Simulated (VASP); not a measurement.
# Cu2O (Cuprite): what each functional gives, and what it costs

How far up the ladder of functionals must one climb to get the gap of Cu2O (Cuprite) right? The levels: LDA, PBEsol, PBE, r2SCAN, TB-mBJ, LAK, HSE06, r2SCAN-EpsX and B3LYP. The start is a cell from a database of measured crystal structures.

Method: LDA; plane waves and PAW (Cu, O), in the first sound run; inputs show where later runs differ, in VASP 6.6.1.

**Measured values to reproduce.**

“Importance of surface oxygen vacancies for ultrafast hot carrier relaxation and transport in Cu2O” (2021, arxiv:2103.03167) quotes from earlier work for Cu2O, cuprite (literature value for bulk): band gap (direct band gap, experimental column) 2.17 eV.

## 1. The structure

It takes space group Pn-3m (No. 224, cubic). Conventional cell: a = 4.269 Å, b = 4.269 Å, c = 4.269 Å, α = 90.00°, β = 90.00°, γ = 90.00°. Nearest to Cu lie 2 O at 1.85 Å. Nearest to O lie 4 Cu at 1.85 Å. Farther neighbours and most contacts between anions are not listed.

Structure file:

```xyz
6
Lattice="4.2685 0.0000 0.0000 0.0000 4.2685 0.0000 0.0000 0.0000 4.2685" Properties=species:S:1:pos:R:3 pbc="T T T"
Cu    1.0671    1.0671    1.0671
Cu    1.0671    3.2014    3.2014
Cu    3.2014    3.2014    1.0671
Cu    3.2014    1.0671    3.2014
O     0.0000    0.0000    0.0000
O     2.1343    2.1343    2.1343
```

## 2. Bands with LDA

The mesh alone shows little of the dispersion and can miss band extrema, so KPOINTS_OPT adds a path through the symmetry points after the self-consistent cycle. LDA, the lowest rung, knows the local density alone.

Contents of INCAR:

```
SYSTEM = Cu2O
PREC = Accurate
ENCUT = 520
EDIFF = 1E-06
NELM = 100
ISMEAR = 0
SIGMA = 0.02
LREAL = .FALSE.
ALGO = Normal
GGA = CA
NBANDS = 44
LASPH = .TRUE.
LORBIT = 11
LWAVE = .FALSE.
LCHARG = .FALSE.
KPAR = 2
NCORE = 4
```

Contents of POSCAR:

```
Cu2O
1.0
    4.2685000000      0.0000000000      0.0000000000
    0.0000000000      4.2685000000      0.0000000000
    0.0000000000      0.0000000000      4.2685000000
Cu O
4 2
Direct
    0.2500000000      0.2500000000      0.2500000000
    0.2500000000      0.7500000000      0.7500000000
    0.7500000000      0.7500000000      0.2500000000
    0.7500000000      0.2500000000      0.7500000000
    0.0000000000      0.0000000000      0.0000000000
    0.5000000000      0.5000000000      0.5000000000
```

Contents of KPOINTS:

```
Automatic mesh
0
Gamma
3 3 3
0 0 0
```

Contents of KPOINTS_OPT:

```
Line mode
16
Line-mode
Reciprocal
  0.00000000   0.00000000   0.00000000 GAMMA
  0.00000000   0.50000000   0.00000000 X

  0.00000000   0.50000000   0.00000000 X
  0.50000000   0.50000000   0.00000000 M

  0.50000000   0.50000000   0.00000000 M
  0.00000000   0.00000000   0.00000000 GAMMA

  0.00000000   0.00000000   0.00000000 GAMMA
  0.50000000   0.50000000   0.50000000 R

  0.50000000   0.50000000   0.50000000 R
  0.00000000   0.50000000   0.00000000 X

  0.50000000   0.50000000   0.00000000 M
  0.50000000   0.50000000   0.50000000 R
```

The projector-augmented-wave data sets are Cu and O (PBE family, release 64).

Run with:

```sh
> mpirun -np 8 vasp_std
```

Numbers of over 12 decimals in the logs are rounded to 6 here.

What it wrote:

```text
[banner, memory and clock lines left out]
running    8 mpi-ranks, on    1 nodes
 distrk:  each k-point on    4 cores,    2 groups
 distr:  one band on    4 cores,    1 groups

 POSCAR found type information on POSCAR CuO
 POSCAR found :  2 types and       6 ions
|                                                                             |
|               ----> ADVICE to this user running VASP <----                  |
|                                                                             |
|     You enforced a specific xc type in the INCAR file but a different       |
|     [... a line on the potential file left out ...]
|     I HOPE YOU KNOW WHAT YOU ARE DOING!                                     |
|                                                                             |

 LDA part: xc-table for (Slater(with rela. corr.)+CA(PZ))
 , standard interpolation
 POSCAR, INCAR and KPOINTS ok, starting setup
 FFT: planning ... GRIDC
 FFT: planning ... GRID_SOFT
 FFT: planning ... GRID
 WAVECAR not read
 entering main loop
       N       E                     dE             d eps       ncg     rms          rms(c)
DAV:   1     0.527649698502E+03    0.52765E+03   -0.23861E+04   372   0.199E+03
DAV:   2     0.541809579682E+02   -0.47347E+03   -0.43652E+03   352   0.398E+02
DAV:   3    -0.338476970736E+02   -0.88029E+02   -0.82103E+02   392   0.184E+02
DAV:   4    -0.390941901735E+02   -0.52465E+01   -0.51796E+01   496   0.552E+01
DAV:   5    -0.391448791175E+02   -0.50689E-01   -0.50654E-01   456   0.598E+00    0.201E+01
DAV:   6    -0.372617532176E+02    0.18831E+01   -0.52479E+01   452   0.129E+02    0.144E+01
DAV:   7    -0.326004587017E+02    0.46613E+01   -0.14035E+01   468   0.836E+01    0.284E+00
DAV:   8    -0.326050046322E+02   -0.45459E-02   -0.11326E+00   512   0.731E+00    0.144E+00
DAV:   9    -0.325746415134E+02    0.30363E-01   -0.63552E-02   476   0.287E+00    0.663E-01
DAV:  10    -0.325677550030E+02    0.68865E-02   -0.26512E-02   464   0.258E+00    0.187E-01
DAV:  11    -0.325673327805E+02    0.42222E-03   -0.21675E-03   480   0.565E-01    0.685E-02
DAV:  12    -0.325672498956E+02    0.82885E-04   -0.26255E-04   448   0.180E-01    0.200E-02
DAV:  13    -0.325672512576E+02   -0.13620E-05   -0.82604E-05   480   0.102E-01    0.796E-03
DAV:  14    -0.325672504508E+02    0.80674E-06   -0.51064E-06   392   0.363E-02
   1 F= -.32567250E+02 E0= -.32567250E+02  d E =-.490121E-21
 Start KPOINTS_OPT (optional k-point list driver)
k-point batch [1-4\96]
       N       E                     dE             ncg
DAV:   1     0.232163569201E+04    0.18547E+04      352
DAV:   2     0.424253696420E+03   -0.18974E+04      352
DAV:   3     0.677553337977E+02   -0.35650E+03      376
DAV:   4     0.440247330987E+02   -0.23731E+02      500
DAV:   5     0.437558739406E+02   -0.26886E+00      444
DAV:   6     0.437512748204E+02   -0.45991E-02      488
DAV:   7     0.437511633624E+02   -0.11146E-03      456
DAV:   8     0.437511587469E+02   -0.46155E-05      456
DAV:   9     0.437511585820E+02   -0.16487E-06      284
[...]
k-point batch [93-96\96]
       N       E                     dE             ncg
DAV:   1     0.232608269229E+04   -0.58245E+04      352
DAV:   2     0.399497428929E+03   -0.19266E+04      352
DAV:   3     0.503111186438E+02   -0.34919E+03      360
DAV:   4     0.323391807774E+02   -0.17972E+02      464
DAV:   5     0.320451652926E+02   -0.29402E+00      424
DAV:   6     0.320370808789E+02   -0.80844E-02      448
DAV:   7     0.320367639633E+02   -0.31692E-03      432
DAV:   8     0.320367483605E+02   -0.15603E-04      384
DAV:   9     0.320367474523E+02   -0.90822E-06      328
```

Elapsed: 11 s, on 8 MPI ranks of Intel Xeon 6975P-C (Granite Rapids), shared host; peak memory 1 GiB.

The logs omit lines about the potential files and the build; timing stands in the text.

Parts of OUTCAR (step 2):

```text
ion  position               nearest neighbor table
   1  0.250  0.250  0.250-   5 1.85   6 1.85
   2  0.250  0.750  0.750-   5 1.85   6 1.85
   3  0.750  0.750  0.250-   5 1.85   6 1.85
   4  0.750  0.250  0.750-   5 1.85   6 1.85
   5  0.000  0.000  0.000-   1 1.85   2 1.85   3 1.85   4 1.85
   6  0.500  0.500  0.500-   1 1.85   2 1.85   3 1.85   4 1.85

  LATTYP: Found a simple cubic cell.
 ALAT       =     4.2685000000

 Subroutine GETGRP returns: Found 48 space group operations
 (whereof 24 operations were pure point group operations)

The static configuration has the point symmetry T_d .
 The point group associated with its full space group is O_h .

 Found      4 irreducible k-points:

   k-points           NKPTS =      4   k-points in BZ     NKDIM =      4   number of bands    NBANDS=     44

   dimension x,y,z NGX =    32 NGY =   32 NGZ =   32
   dimension x,y,z NGXF=    64 NGYF=   64 NGZF=   64

   ENCUT  =  520.0 eV  38.22 Ry    6.18 a.u.   7.94  7.94  7.94*2*pi/ulx,y,z

   NELECT =      56.0000    total number of electrons

 k-points in reciprocal lattice and weights: Automatic mesh
   0.00000000  0.00000000  0.00000000       0.037
   0.33333333  0.00000000  0.00000000       0.222
   0.33333333  0.33333333  0.00000000       0.444
   0.33333333  0.33333333  0.33333333       0.296

 average (electrostatic) potential at core
       1 -65.8257       2 -65.8257       3 -65.8257       4 -65.8257       5 -71.9602
       6 -71.9602

 E-fermi :   4.4025

 k-point     1 :       0.0000    0.0000    0.0000
  band No.  band energies     occupation
    ...
     24       2.7135      2.00000
     25       2.7135      2.00000
     26       4.2723      2.00000
     27       4.2723      2.00000
     28       4.2723      2.00000
     29       4.8037      0.00000
     30       5.5085      0.00000
     31       5.5085      0.00000
     32      12.1223      0.00000
     33      12.1223      0.00000
    ...

 k-point     2 :       0.3333    0.0000    0.0000
  band No.  band energies     occupation
    ...
     24       2.6168      2.00000
     25       2.8874      2.00000
     26       2.8874      2.00000
     27       4.0170      2.00000
     28       4.0170      2.00000
     29       5.7044      0.00000
     30       7.0157      0.00000
     31       7.0171      0.00000
     32      10.2596      0.00000
     33      11.7186      0.00000
    ...

 k-point     3 :       0.3333    0.3333    0.0000
  band No.  band energies     occupation
    ...
     24       2.9014      2.00000
     25       2.9355      2.00000
     26       2.9777      2.00000
     27       3.6209      2.00000
     28       3.8200      2.00000
     29       6.1286      0.00000
     30       6.6706      0.00000
     31       7.8417      0.00000
     32       8.6280      0.00000
     33      10.9194      0.00000
    ...

  Total       -3.6210913     -3.6210913     -3.6210913     -0.0000000     -0.0000000      0.0000000
  in kB      -74.5974881    -74.5974881    -74.5974881     -0.0000000     -0.0000000      0.0000000
  external PRESSURE =     -74.5974881 kB  Pullay stress =       0.0000000 kB

  energy-cutoff  :      520.00
  volume of cell :       77.77
      direct lattice vectors                 reciprocal lattice vectors
     4.268500000  0.000000000  0.000000000     0.234274335  0.000000000  0.000000000
     0.000000000  4.268500000  0.000000000     0.000000000  0.234274335  0.000000000
     0.000000000  0.000000000  4.268500000     0.000000000  0.000000000  0.234274335

 POSITION                                       TOTAL-FORCE (eV/Angst)
 -----------------------------------------------------------------------------------
      1.06713      1.06713      1.06713        -0.000000      0.000000     -0.000000
      1.06713      3.20138      3.20138         0.000000     -0.000000      0.000000
      3.20138      3.20138      1.06713        -0.000000     -0.000000     -0.000000
      3.20138      1.06713      3.20138         0.000000      0.000000      0.000000
      0.00000      0.00000      0.00000         0.000000      0.000000     -0.000000
      2.13425      2.13425      2.13425         0.000000      0.000000     -0.000000
 -----------------------------------------------------------------------------------
    total drift:                               -0.000000      0.000000      0.000000

  FREE ENERGIE OF THE ION-ELECTRON SYSTEM (eV)
  ---------------------------------------------------
  free  energy   TOTEN  =       -32.5672504508 eV

  energy  without entropy=      -32.5672504508  energy(sigma->0) =      -32.56725045

 total charge
# of ion       s       p       d       tot
------------------------------------------
    1        0.433   0.328   9.233   9.995
    2        0.433   0.328   9.233   9.995
    3        0.433   0.328   9.233   9.995
    4        0.433   0.328   9.233   9.995
    5        1.528   3.459   0.000   4.987
    6        1.528   3.459   0.000   4.987
--------------------------------------------------
tot          4.790   8.230  36.933  49.953

[... 1 further part left out ...]
```

The PAW data sets were made with PBE, though LDA sets exist; this is a small mismatch. At this level the cell is under a tension of 7.5 GPa, so at these settings it is away from equilibrium.

This step gave:

| Item | Value |
| --- | --- |
| SCF cycles | 14 |
| electrons | 56 |
| bands | 44 |
| irreducible k-points | 4 |
| symmetry operations | 48 |
| free energy (TOTEN) | -32.57 eV |
| Fermi energy | 4.402 eV |
| pressure | -7.460 GPa |
| metallic | no |
| least gap on mesh and path | 0.5313 eV |
| least direct gap on mesh and path | 0.5314 eV |
| valence top at k | 0, 0, 0 |
| conduction bottom at k | 0, 0, 0 |
| least direct gap at k | 0, 0, 0 |

Electronic bands along the path, in eV, zero at the valence-band top; v1 is the highest filled band, c1 the lowest empty one:

```csv
point,v4,v3,v2,v1,c1,c2,c3,c4
Γ,-1.56,0.00,0.00,0.00,0.53,1.24,1.24,7.85
0.53 of the way,-1.51,-1.43,-0.17,-0.17,1.13,2.26,2.65,6.76
X,-1.17,-1.17,-0.40,-0.40,2.26,2.26,4.22,4.22
0.53 of the way,-1.22,-1.22,-0.56,-0.56,2.21,2.21,3.88,3.88
M,-1.19,-1.19,-0.66,-0.66,1.90,1.90,3.84,3.84
0.53 of the way,-1.50,-1.19,-0.55,-0.25,1.37,2.50,3.05,5.62
Γ,-1.56,0.00,0.00,0.00,0.53,1.24,1.24,7.85
0.47 of the way,-1.52,-0.85,-0.85,-0.42,1.73,3.09,3.09,4.78
R,-1.02,-0.56,-0.56,-0.56,2.45,2.45,2.45,4.84
0.53 of the way,-1.30,-1.09,-0.68,-0.57,2.31,2.82,3.16,4.43
X,-1.17,-1.17,-0.40,-0.40,2.26,2.26,4.22,4.22
jump to M,-1.19,-1.19,-0.66,-0.66,1.90,1.90,3.84,3.84
0.47 of the way,-0.97,-0.97,-0.86,-0.60,1.73,3.34,3.36,3.36
R,-1.02,-0.56,-0.56,-0.56,2.45,2.45,2.45,4.84
```

Of the projections kept (Cu, O), the largest for each band there; the rest of the weight can lie on other orbitals:

```csv
point,v4,v3,v2,v1,c1,c2,c3,c4
Γ,Cu 1.00,Cu 0.86,Cu 0.86,Cu 0.86,Cu 0.86,Cu 1.00,Cu 1.00,Cu 0.63
X,Cu 0.83,Cu 0.83,Cu 0.87,Cu 0.87,Cu 0.63,Cu 0.63,Cu 1.00,Cu 1.00
M,Cu 0.84,Cu 0.84,Cu 0.87,Cu 0.87,Cu 0.88,Cu 0.88,Cu 0.51,Cu 0.51
Γ,Cu 1.00,Cu 0.86,Cu 0.86,Cu 0.86,Cu 0.86,Cu 1.00,Cu 1.00,Cu 0.63
R,Cu 0.97,Cu 0.92,Cu 0.92,Cu 0.92,Cu 0.55,Cu 0.55,Cu 0.55,Cu 0.63
X,Cu 0.83,Cu 0.83,Cu 0.87,Cu 0.87,Cu 0.63,Cu 0.63,Cu 1.00,Cu 1.00
```

The gap is 0.53 eV, direct at Γ. The direct gap lies -1.64 eV from the measured 2.17 eV.

(Part 1 of 6 ends here.)

[Lines on the potential files, build, host, timing and source positions are cut from VASP's logs without a mark.]

[Logs are printed without paths, hosts, clocks, repeated set-up lines and the standing remarks that a program may print on its own settings, such as how far it seeks lower states.]

[Hosts, paths, dates, database ids (printed as entryN), source tags and the programs' standing remarks are cut or masked in the printed files.]

[A measured line is paired with the nearest computed mode of its activity, which favours agreement.]

[In band tables of VASP the shares of atoms and orbitals are scaled to a sum of 1 inside the atoms' spheres.]
